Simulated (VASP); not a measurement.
# AgBr (I4/mmm) in VASP: a series of runs

The runs below take AgBr through single point, with LDA.

All numbers are computed with VASP 6.6.1; they aren't measurements. Logs are shortened: lines on timing, memory, paths and dates and some standing lists are left out, and cuts for length are marked.

## 1. The cell of the first run

It takes space group I4/mmm (No. 139, tetragonal). The conventional cell has a = 4.059 Å, b = 4.059 Å, c = 5.769 Å, α = 90.00°, β = 90.00°, γ = 90.00°. Ag (site symmetry 4/mmm) has 6 Br at 2.87 to 2.88 Å within 3.8 Å. Within 3.8 Å of Br (site symmetry 4/mmm) lie 6 Ag at 2.87 to 2.88 Å.

## 2. Single point, LDA (strain zz of +0.005)

File INCAR:

```
SYSTEM = AgBr
  ALGO = Normal
  EDIFF = 1E-6
  ENCUT = 520
  ISIF = 2
  ISMEAR = 0
  LASPH = .TRUE.
  LCHARG = .FALSE.
  LREAL = .FALSE.
  LWAVE = .FALSE.
  NBANDS = 16
  NELM = 80
  PREC = Accurate
  SIGMA = 0.01
```

File KPOINTS:

```
k-points
0
G
  8 8 8
  0 0 0
```

File POSCAR:

```
AgBr
1.0
    0.0000000000      2.8701500000      2.8845007500
    2.8701500000      0.0000000000      2.8845007500
    2.8701500000      2.8701500000      0.0000000000
Ag Br
1 1
Direct
    0.0000000000      0.0000000000      0.0000000000
    0.5000000000      0.5000000000      0.5000000000
```

Potentials or basis: VASP PAW LDA potentials, release 64 (Ag, Br).

Started as:

```console
> cat potpaw_LDA.64/Ag/POTCAR potpaw_LDA.64/Br/POTCAR > POTCAR
> mpirun -np 1 vasp_std > vasp.out
```

OUTCAR:

```text
SYSTEM = AgBr
   EDIFF = 1E-6
   ENCUT = 520
   ISIF = 2
   ISMEAR = 0
   LASPH = .TRUE.
   LREAL = .FALSE.
   NELM = 80
   PREC = Accurate

 ion  position               nearest neighbor table
   1  0.000  0.000  0.000-   2 2.87   2 2.87   2 2.87   2 2.87   2 2.88   2 2.88
   2  0.500  0.500  0.500-   1 2.87   1 2.87   1 2.87   1 2.87   1 2.88   1 2.88

  LATTYP: Found a body centered tetragonal cell.
 ALAT       =     4.0590050560
 C/A-ratio  =     1.4212846302

  Lattice vectors:

 A1 = (  -2.8701500000,   0.0000000000,   2.8845007500)
 A2 = (   2.8701500000,   0.0000000000,   2.8845007500)
 A3 = (   0.0000000000,   2.8701500000,  -2.8845007500)

Analysis of symmetry for initial positions (statically):
=====================================================================
 Subroutine PRICEL returns:
 Original cell was already a primitive cell.

 Routine SETGRP: Setting up the symmetry group for a
 body centered tetragonal supercell.

 Subroutine GETGRP returns: Found 16 space group operations
 (whereof 16 operations were pure point group operations)
 out of a pool of 16 trial point group operations.

The static configuration has the point symmetry D_4h.

Analysis of symmetry for dynamics (positions and initial velocities):
=====================================================================
 Subroutine PRICEL returns:
 Original cell was already a primitive cell.

 Routine SETGRP: Setting up the symmetry group for a
 body centered tetragonal supercell.

 Subroutine GETGRP returns: Found 16 space group operations
 (whereof 16 operations were pure point group operations)
 out of a pool of 16 trial point group operations.

The dynamic configuration has the point symmetry D_4h.

 Subroutine INISYM returns: Found 16 space group operations
 (whereof 16 operations are pure point group operations),
 and found     1 'primitive' translations

----------------------------------------------------------------------------------------

                                     Primitive cell

  volume of cell :      47.5237

  direct lattice vectors                    reciprocal lattice vectors
     0.000000000  2.870150000  2.884500750    -0.174206923  0.174206923  0.173340222
     2.870150000  0.000000000  2.884500750     0.174206923 -0.174206923  0.173340222
     2.870150000  2.870150000  0.000000000     0.174206923  0.174206923 -0.173340222

  length of vectors
     4.069165221  4.069165221  4.059005056     0.301235683  0.301235683  0.301235683

  position of ions in fractional coordinates (direct lattice)
     0.000000000  0.000000000  0.000000000
     0.500000000  0.500000000  0.500000000

  ion indices of the primitive-cell ions
   primitive index   ion index
                 1           1
                 2           2

----------------------------------------------------------------------------------------

 KPOINTS: k-points

Automatic generation of k-mesh.
 Grid dimensions read from file:
 generate k-points for:    8    8    8

 Generating k-lattice:

  Cartesian coordinates                     Fractional coordinates (reciprocal lattice)
    -0.021775865  0.021775865  0.021667528     0.125000000  0.000000000  0.000000000
     0.021775865 -0.021775865  0.021667528     0.000000000  0.125000000  0.000000000
     0.021775865  0.021775865 -0.021667528     0.000000000  0.000000000  0.125000000

  Length of vectors
     0.037654460  0.037654460  0.037654460

  Shift w.r.t. Gamma in fractional coordinates (k-lattice)
     0.000000000  0.000000000  0.000000000

 Subroutine IBZKPT returns following result:
 ===========================================

 Found     59 irreducible k-points:

 Following reciprocal coordinates:
            Coordinates               Weight
  0.000000  0.000000  0.000000      1.000000
  0.125000  0.000000  0.000000      8.000000
  0.250000  0.000000  0.000000      8.000000
  0.375000  0.000000  0.000000      8.000000
  0.500000  0.000000  0.000000      4.000000
  0.125000  0.125000  0.000000      2.000000
[... 16 lines left out ...]
  0.250000  0.000000  0.125000     16.000000
  0.375000  0.000000  0.125000     16.000000
 [... further k-points ...]
   k-points           NKPTS =     59   k-points in BZ     NKDIM =     59   number of bands    NBANDS=     16
   number of dos      NEDOS =    301   number of ions     NIONS =      2
   total plane-waves  NPLWV =  27000
   dimension x,y,z NGX =    30 NGY =   30 NGZ =   30
   dimension x,y,z NGXF=    60 NGYF=   60 NGZF=   60
   ions per type =               1   1
   NGX,Y,Z   is equivalent  to a cutoff of  12.26, 12.26, 12.29 a.u.
   NGXF,Y,Z  is equivalent  to a cutoff of  24.51, 24.51, 24.57 a.u.
 SYSTEM =  AgBr
   PREC   = accura    normal or accurate (medium, high low for compatibility)
   ISTART =      0    job   : 0-new  1-cont  2-samecut
   ICHARG =      2    charge: 1-file 2-atom 10-const
   ISPIN  =      1    spin polarized calculation?
   LNONCOLLINEAR =      F non collinear calculations
   LSORBIT =      F    spin-orbit coupling
   LASPH  =      T    aspherical Exc in radial PAW
   ENCUT  =  520.0 eV  38.22 Ry    6.18 a.u.   7.57  7.57  7.55*2*pi/ulx,y,z
   NELM   =     80;   NELMIN=  2; NELMDL= -5     # of ELM steps
   EDIFF  = 0.1E-05   stopping-criterion for ELM
   LREAL  =      F    real-space projection
   EDIFFG = 0.1E-04   stopping-criterion for IOM
   NSW    =      0    number of steps for IOM
   IBRION =     -1    ionic relax: 0-MD 1-quasi-New 2-CG
   NFREE  =      0    steps in history (QN), initial steepest desc. (CG)
   ISIF   =      2    stress and relaxation
   ISYM   =      2    0-nonsym 1-usesym 2-fastsym
   POTIM  = 0.5000    time-step for ionic-motion
   TEBEG  =    0.0;   TEEND  =   0.0 temperature during run
   PSTRESS=    0.0 pullay stress
   NELECT =      18.0000    total number of electrons
   NUPDOWN=      -1.0000    fix difference up-down
   EMIN   =  10.00;   EMAX   =-10.00  energy-range for DOS
   EFERMI =   0.00;   METHOD = LEGACY
   ISMEAR =     0;   SIGMA  =   0.01  broadening in eV -4-tet -1-fermi 0-gaus
   EFERMI_NEDOS =   21; number of points for ismear=-14 and -15
   IALGO  =     38    algorithm
   IMIX   =      4    mixing-type and parameters
     AMIX     =   0.40;   BMIX     =  1.00
     AMIX_MAG =   1.60;   BMIX_MAG =  1.00
  volume/ion in A,a.u.               =      23.76       160.35
  Fermi-wavevector in a.u.,A,eV,Ry     =   1.184484  2.238349 19.088993  1.403001
  Thomas-Fermi vector in A             =   2.320697
   LORBIT       =      0    0 simple, 1 ext, 2 COOP (PROOUT), +10 PAW based schemes
   GGA     = CA    functional components
   LHFCALC =     F    Hartree Fock is set to
   AEXX    =    0.0000 exact exchange contribution
   IVDW    =     0    specifies the selected vdW correction
   LEPSILON=     F    determine dielectric tensor
   LRPA    =     F    only Hartree local field effects (RPA)
 non-spin polarized calculation
 Gauss-broadening in eV      SIGMA  =   0.01
  energy-cutoff  :      520.00
  volume of cell :       47.52
 maximum number of plane-waves:      1299
   NGX = 15   NGY = 15   NGZ = 15

 number of electron      18.0000003 magnetization

 Free energy of the ion-electron system (eV)
  ---------------------------------------------------
  ext. energy  EPLUGINS =         0.00000000
  ---------------------------------------------------
  free energy    TOTEN  =        -6.35439456 eV

  energy without entropy =       -6.35439456  energy(sigma->0) =       -6.35439456

 E-fermi :   3.5666     XC(G=0): -10.2496

 val. band max:        3.4458240226   @ k =   0.5000   0.0000   0.0000
 cond. band min:       3.8411900876   @ k =   0.0000   0.0000   0.0000
 fundamental gap:      0.3953660650
 Fermi energy:         3.5665949580

 k-point     1 :       0.0000    0.0000    0.0000
  band No.  band energies     occupation
      1     -11.6336      2.00000
      2       0.5786      2.00000
      3       0.5836      2.00000
      4       0.5871      2.00000
      5       0.5906      2.00000
      6       0.5906      2.00000
[... 8 lines left out ...]
     15      14.8517      0.00000
     16      14.9683      0.00000

 k-point     2 :       0.1250    0.0000    0.0000
  band No.  band energies     occupation
      1     -11.5726      2.00000
      2       0.1991      2.00000
      3       0.2074      2.00000
      4       0.2449      2.00000
      5       0.6273      2.00000
      6       0.6330      2.00000
[... 8 lines left out ...]
     15      14.2369      0.00000
     16      14.4919      0.00000

 k-point     3 :       0.2500    0.0000    0.0000
  band No.  band energies     occupation
      1     -11.4188      2.00000
      2      -0.7642      2.00000
      3      -0.3103      2.00000
      4      -0.2966      2.00000
      5       0.7367      2.00000
      6       0.7398      2.00000
[... 8 lines left out ...]
     15      14.6956      0.00000
     16      14.7008      0.00000

 k-point     4 :       0.3750    0.0000    0.0000
  band No.  band energies     occupation
      1     -11.2544      2.00000
      2      -1.5840      2.00000
      3      -0.6532      2.00000
      4      -0.6376      2.00000
      5       0.8505      2.00000
      6       0.8506      2.00000
[... 8 lines left out ...]
     15      15.7477      0.00000
     16      15.7703      0.00000
[... 324 lines left out ...]
 k-point    22 :       0.1250    0.0000    0.1250
  band No.  band energies     occupation
      1     -11.5538      2.00000
      2      -0.2612      2.00000
      3       0.4627      2.00000
      4       0.4757      2.00000
      5       0.5486      2.00000
      6       0.6100      2.00000
[... 8 lines left out ...]
     15      16.0486      0.00000
     16      16.0911      0.00000

 k-point    23 :       0.2500    0.0000    0.1250
  band No.  band energies     occupation
      1     -11.4356      2.00000
      2      -0.8122      2.00000
      3       0.0153      2.00000
      4       0.0620      2.00000
      5       0.6164      2.00000
      6       0.7440      2.00000
[... 8 lines left out ...]
     15      15.8406      0.00000
     16      15.8841      0.00000

 k-point    24 :       0.3750    0.0000    0.1250
  band No.  band energies     occupation
      1     -11.2795      2.00000
      2      -1.3496      2.00000
      3      -0.5485      2.00000
      4      -0.3947      2.00000
      5       0.7361      2.00000
      6       0.8679      2.00000
[... 8 lines left out ...]
     15      15.9877      0.00000
     16      16.4821      0.00000

 [... further k-points ...]
[... 5 lines left out ...]
  --------------------------------------------------------------------------------------
  -------------------------------------------------------------------------------------
  Total       -1.2798800     -1.2798800     -1.3060474      0.0000000      0.0000000      0.0000000
  in kB      -43.1489271    -43.1489271    -44.0311148      0.0000000      0.0000000      0.0000000
  external PRESSURE =     -43.4429897 kB  Pullay stress =       0.0000000 kB

 VOLUME and BASIS-vectors are now :
 -----------------------------------------------------------------------------
  energy-cutoff  :      520.00
  volume of cell :       47.52
      direct lattice vectors                 reciprocal lattice vectors
     0.000000000  2.870150000  2.884500750    -0.174206923  0.174206923  0.173340222
     2.870150000  0.000000000  2.884500750     0.174206923 -0.174206923  0.173340222
     2.870150000  2.870150000  0.000000000     0.174206923  0.174206923 -0.173340222

 POSITION                                       TOTAL-FORCE (eV/Angst)
 -----------------------------------------------------------------------------------
      0.00000      0.00000      0.00000         0.000000     -0.000000     -0.000000
      2.87015      2.87015      2.88450        -0.000000      0.000000      0.000000
 -----------------------------------------------------------------------------------
    total drift:                               -0.000000      0.000000      0.000000

  FREE ENERGIE OF THE ION-ELECTRON SYSTEM (eV)
  ---------------------------------------------------
  free  energy   TOTEN  =        -6.3543945561 eV

  energy  without entropy=       -6.3543945561  energy(sigma->0) =       -6.35439456
```

Run time: 35 s. Hardware: 1 thread of Intel Xeon 6975P-C, shared host; peak memory 0.18 GiB.

Results:

| Item | Value |
| --- | --- |
| Free energy | -6.3544 eV |
| Pressure | -4.3 GPa |
| Band gap on the k mesh | 0.40 eV, indirect (least direct gap 2.31 eV) |

Caveat: the cell differs from its parent crystal (strain zz of +0.005).

## 3. Single point, LDA, non-collinear spin, zero start, spin-orbit coupling (strain zz of +0.005)

File INCAR:

```
SYSTEM = AgBr
ALGO = Normal
EDIFF = 1E-6
ENCUT = 520
GGA_COMPAT = .FALSE.
ISIF = 2
ISMEAR = 0
LASPH = .TRUE.
LCHARG = .TRUE.
LMAXMIX = 4
LNONCOLLINEAR = .TRUE.
LORBIT = 11
LORBMOM = .TRUE.
LREAL = .FALSE.
LSORBIT = .TRUE.
LVHAR = .TRUE.
LWAVE = .FALSE.
MAGMOM = 0 0 0 0 0 0
NBANDS = 30
NELM = 150
PREC = Accurate
SIGMA = 0.01
```

KPOINTS is that of step 2.

POSCAR is that of step 2.

Potentials or basis: VASP PAW LDA potentials, release 64 (Ag, Br).

Started as:

```console
> cat potpaw_LDA.64/Ag/POTCAR potpaw_LDA.64/Br/POTCAR > POTCAR
> mpirun -np 1 vasp_ncl > vasp.out
```

Wall time 2.5 min (1 thread of Intel Xeon 6975P-C, shared host); peak memory 0.31 GiB.

Results (log left out):

| Property | Result |
| --- | --- |
| Free energy | -6.4056 eV |
| Pressure | -4.3 GPa |
| Net moment | 0.00 μB per cell |
| Valence electrons inside the program's atomic spheres | Ag 9.72; Br 4.81 |

Stress tensor (GPa, compression positive):
```
-4.32  0.00  0.00
 0.00 -4.32  0.00
 0.00  0.00 -4.40
```

Moments on the atoms (μB; x, y, z):
```
Ag  0.00 0.00 0.00
Br  0.00 0.00 0.00
```

Caveat: the cell differs from its parent crystal (strain zz of +0.005).
